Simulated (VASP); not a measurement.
# CO2: structure and properties in VASP, part 2 of 2

What structure does CO2 take at this level, and what are its properties? The start is a computed cell from the Materials Project.

VASP 6.6.1; r2SCAN; plane waves and PAW (C, O).

So far, gap on the k-mesh (eV): 8.44 in steps 2, 3 and 6.

### Step 8. Volume scan with r2SCAN

An equation of state needs energies on both sides of the minimum, all on one mesh and cutoff.

Contents of INCAR:

```
SYSTEM = CO2
PREC = Accurate
ENCUT = 520
EDIFF = 1E-06
NELM = 100
ISMEAR = 0
SIGMA = 0.05
LREAL = .FALSE.
ALGO = Normal
METAGGA = R2SCAN
LASPH = .TRUE.
NBANDS = 22
LORBIT = 11
LWAVE = .FALSE.
LCHARG = .FALSE.
KPAR = 4
ISIF = 2
```

Contents of POSCAR:

```
CO2
1.0
   -1.9223053579      1.9223053579      2.9081952178
    1.9223053579     -1.9223053579      2.9081952178
    1.9223053579      1.9223053579     -2.9081952178
C O
2 4
Direct
    0.7500000000      0.2500000000      0.5000000000
    0.0000000000      0.0000000000      0.0000000000
    0.7078022144      0.1250000000      0.0828022144
    0.0421977856      0.6250000000      0.9171977856
    0.3750000000      0.2921977856      0.4171977856
    0.8750000000      0.9578022144      0.5828022144
```

Contents of KPOINTS:

```
Automatic mesh
0
Gamma
8 8 8
0 0 0
```

The projector-augmented-wave data sets are C and O (PBE family, release 64).

Started as:

```sh
mpirun -np 4 vasp_std
```

It took 65 s on 4 MPI ranks of AMD EPYC 7R43, shared host; peak memory 0.62 GiB.

The scan keeps the cell's shape and the fractional positions fixed.

Numbers from this step:

```
free energy (TOTEN)            : -49.20 eV
Fermi energy                   : 2.925 eV
pressure                       : 19.89 GPa
gap on the k-mesh              : 8.666 eV
least direct gap on the k-mesh : 9.101 eV
```

Force by atom:

| atom | x (eV/Å) | y (eV/Å) | z (eV/Å) | size |
| --- | --- | --- | --- | --- |
| C1 | 0.000 | 0.000 | 0.000 | 0.000 |
| C2 | 0.000 | 0.000 | 0.000 | 0.000 |
| O3 | 0.000 | -0.990 | 0.000 | 0.990 |
| O4 | 0.000 | 0.990 | 0.000 | 0.990 |
| O5 | 0.990 | 0.000 | 0.000 | 0.990 |
| O6 | -0.990 | 0.000 | 0.000 | 0.990 |

The pressure here is 19.89 GPa.

### Step 9. Volume scan with r2SCAN (run 2)

INCAR is that of step 8.

POSCAR, as its differences from that of step 8:

```diff
@@ -2,5 +2,5 @@
 1.0
-   -1.9223053579      1.9223053579      2.9081952178
-    1.9223053579     -1.9223053579      2.9081952178
-    1.9223053579      1.9223053579     -2.9081952178
+   -1.9358431656      1.9358431656      2.9286761406
+    1.9358431656     -1.9358431656      2.9286761406
+    1.9358431656      1.9358431656     -2.9286761406
 C O
```

KPOINTS is that of step 8.

Started as:

```sh
mpirun -np 4 vasp_std
```

The job ended after 66 s (4 MPI ranks; peak memory 0.63 GiB; 4.3 min of CPU time).

Numbers from this step:

| Item | Value |
| --- | --- |
| free energy (TOTEN) | -49.29 eV |
| Fermi energy | 2.608 eV |
| pressure | 12.55 GPa |
| gap on the k-mesh | 8.592 eV |
| least direct gap on the k-mesh | 9.013 eV |

Force by atom:

```csv
atom,x (eV/Å),y (eV/Å),z (eV/Å),size
C1,0.000,0.000,0.000,0.000
C2,0.000,0.000,0.000,0.000
O3,0.000,-0.635,0.000,0.635
O4,0.000,0.635,0.000,0.635
O5,0.635,0.000,0.000,0.635
O6,-0.635,0.000,0.000,0.635
```

The pressure falls from 19.89 to 12.55 GPa.

The run ends at a pressure of 12.55 GPa, with forces up to 0.63 eV/Å.

### Step 10. Volume scan with r2SCAN (run 3)

INCAR is that of step 9.

POSCAR, as its differences from that of step 9:

```diff
@@ -2,5 +2,5 @@
 1.0
-   -1.9358431656      1.9358431656      2.9286761406
-    1.9358431656     -1.9358431656      2.9286761406
-    1.9358431656      1.9358431656     -2.9286761406
+   -1.9491942300      1.9491942300      2.9488745454
+    1.9491942300     -1.9491942300      2.9488745454
+    1.9491942300      1.9491942300     -2.9488745454
 C O
```

KPOINTS is that of step 9.

Started as:

```sh
mpirun -np 4 vasp_std
```

Wall time 64 s (4 MPI ranks); peak memory 0.64 GiB; 4.2 min of CPU time.

The pressure falls from 12.55 to 5.94 GPa.

The run ends at a pressure of 5.94 GPa, with forces up to 0.31 eV/Å.

### Step 11. Volume scan with r2SCAN (run 4)

INCAR is that of step 10.

POSCAR, as its differences from that of step 10:

```diff
@@ -2,5 +2,5 @@
 1.0
-   -1.9491942300      1.9491942300      2.9488745454
-    1.9491942300     -1.9491942300      2.9488745454
-    1.9491942300      1.9491942300     -2.9488745454
+   -1.9623648608      1.9623648608      2.9687999778
+    1.9623648608     -1.9623648608      2.9687999778
+    1.9623648608      1.9623648608     -2.9687999778
 C O
```

KPOINTS is that of step 10.

Started as:

```sh
mpirun -np 4 vasp_std
```

The job ended after 67 s (4 MPI ranks; peak memory 0.64 GiB; 4.4 min of CPU time).

The pressure falls from 5.94 to -0.02 GPa.

The run ends at a pressure of -0.02 GPa, with forces up to 0.0039 eV/Å.

### Step 12. Volume scan with r2SCAN (run 5)

INCAR is that of step 11.

POSCAR, as its differences from that of step 11:

```diff
@@ -2,5 +2,5 @@
 1.0
-   -1.9623648608      1.9623648608      2.9687999778
-    1.9623648608     -1.9623648608      2.9687999778
-    1.9623648608      1.9623648608     -2.9687999778
+   -1.9753610333      1.9753610333      2.9884614778
+    1.9753610333     -1.9753610333      2.9884614778
+    1.9753610333      1.9753610333     -2.9884614778
 C O
```

KPOINTS is that of step 11.

Started as:

```sh
mpirun -np 4 vasp_std
```

It took 67 s on 4 MPI ranks; peak memory 0.64 GiB; 4.4 min of CPU time.

The pressure falls from -0.02 to -5.38 GPa.

The run ends at a pressure of -5.38 GPa, with forces up to 0.28 eV/Å.

### Step 13. Volume scan with r2SCAN (run 6)

INCAR is that of step 12.

POSCAR, as its differences from that of step 12:

```diff
@@ -2,5 +2,5 @@
 1.0
-   -1.9753610333      1.9753610333      2.9884614778
-    1.9753610333     -1.9753610333      2.9884614778
-    1.9753610333      1.9753610333     -2.9884614778
+   -1.9881884124      1.9881884124      3.0078676156
+    1.9881884124     -1.9881884124      3.0078676156
+    1.9881884124      1.9881884124     -3.0078676156
 C O
```

KPOINTS is that of step 12.

Started as:

```sh
mpirun -np 4 vasp_std
```

Run time: 69 s. Hardware: 4 MPI ranks; peak memory 0.68 GiB; 4.5 min of CPU time.

The pressure falls from -5.38 to -10.22 GPa.

The run ends at a pressure of -10.22 GPa, with forces up to 0.53 eV/Å.

### Step 14. Volume scan with r2SCAN (run 7)

A prediction first. A parabola through the 6 pressures of evenly scaled cells so far, P = -0.03 -283.6 t +616 t² GPa with t = ln(V/V₁) and V₁ the volume at scale 1, gives -14.46 GPa at t = +0.0583.

INCAR is that of step 13.

POSCAR, as its differences from that of step 13:

```diff
@@ -2,5 +2,5 @@
 1.0
-   -1.9881884124      1.9881884124      3.0078676156
-    1.9881884124     -1.9881884124      3.0078676156
-    1.9881884124      1.9881884124     -3.0078676156
+   -2.0008523743      2.0008523743      3.0270265246
+    2.0008523743     -2.0008523743      3.0270265246
+    2.0008523743      2.0008523743     -3.0270265246
 C O
```

KPOINTS is that of step 13.

Started as:

```sh
mpirun -np 4 vasp_std
```

It took 68 s on 4 MPI ranks; peak memory 0.68 GiB.

The pressure falls from -10.22 to -14.57 GPa. The parabola predicted -14.46 GPa, +0.11 GPa off.

### Step 15. The series together

Times are for 4 MPI ranks of AMD EPYC 7R43, shared host. The series side by side:

```
no.  volume scale  energy above the lowest point (meV/atom)  pressure (GPa)  gap on the k-mesh (eV)  time  memory (GiB)
  1          0.94                                     28.31           19.89                   8.666  65 s          0.62
  2          0.96                                     12.44           12.55                   8.592  66 s          0.63
  3          0.98                                      3.24           5.940                   8.517  64 s          0.64
  4             1                                         0        -0.01715                   8.442  67 s          0.64
  5          1.02                                      2.18          -5.383                   8.365  67 s          0.64
  6          1.04                                      9.19          -10.22                   8.289  69 s          0.68
  7          1.06                                      20.6          -14.57                   8.212  68 s          0.68
```

### Step 16. Fit for r2SCAN

This step: Birch-Murnaghan fit, r2SCAN; plane waves and PAW (VASP 6.6.1).

This step runs nothing: it gathers the runs above.

Numbers from this step:

| Item | Value |
| --- | --- |
| pressure derivative of the bulk modulus | 4.212 |
| r.m.s. error of the fit | 5.53e-6 eV/atom |
| minimum inside the sampled range | yes |
| bulk modulus | 281.2 GPa |
| equilibrium volume of the fit | 7.634 Å³/atom |

The energy above the fitted minimum by volume:

| volume (Å³/atom) | energy above the fitted minimum (eV/atom) |
| --- | --- |
| 7.164 | 0.0283 |
| 7.317 | 0.0125 |
| 7.469 | 0.00325 |
| 7.622 | 1.0e-5 |
| 7.774 | 0.00219 |
| 7.927 | 0.00920 |
| 8.079 | 0.0206 |

The fitted volume lies +0.16 % from the relaxed one. At a finite cutoff and mesh the minimum of the energy and the zero of the stress don't quite coincide, and the relaxation stops at a threshold. The atoms bear forces along the scan, since they were held; freeing them would lower the modulus.

### Step 17. Outcome

```yaml
relaxed_volume: 7.622 Å³/atom
relaxed_conventional_cell_a_b_c: 3.925, 3.925, 5.938 Å
space_group_after_relaxing_within_0p02_a: I-42d (No. 122)
band_gap: 8.44 eV, indirect (least direct gap of that run 8.83 eV)
gap_among_the_points_of_the_dos_mesh_alone_an_upper_bound: 8.44 eV
highest_zone_centre_mode: 1106 cm⁻¹
bulk_modulus_from_the_fit: 281 GPa
volume_from_the_fit: 7.63 Å³/atom
```

**Reading.** With r2SCAN, CO2 relaxes to 7.622 Å³/atom in space group I-42d (held by the symmetry of the run), has an indirect gap of 8.44 eV and has a bulk modulus of 281 GPa at fixed shape and positions, an upper bound. Band structure (r2SCAN): The path shows an indirect gap of 8.44 eV (valence top at N, conduction bottom at Γ). The least direct gap is 8.83 eV. Zone-centre phonons (r2SCAN): The highest mode in this list at Γ, 1106.1 cm⁻¹, is mostly motion of C (100 % of the kinetic energy). Semilocal functionals usually underestimate gaps. Modes at Γ alone can't show that the crystal is stable at other wave vectors, and the LO-TO splitting is not included. No search among competing phases was made, and a listed structure need not be the one stable at ambient conditions. All values are for a static lattice at zero temperature.

[Lines on the potential files, build, host, timing and source positions are cut from VASP's logs without a mark.]

[Logs are printed without paths, hosts, clocks, repeated set-up lines and the standing remarks that a program may print on its own settings, such as how far it seeks lower states.]

[Hosts, paths, dates, database ids (printed as entryN), source tags and the programs' standing remarks are cut or masked in the printed files.]

[A measured line is paired with the nearest computed mode of its activity, which favours agreement.]

[In band tables of VASP the shares of atoms and orbitals are scaled to a sum of 1 inside the atoms' spheres.]
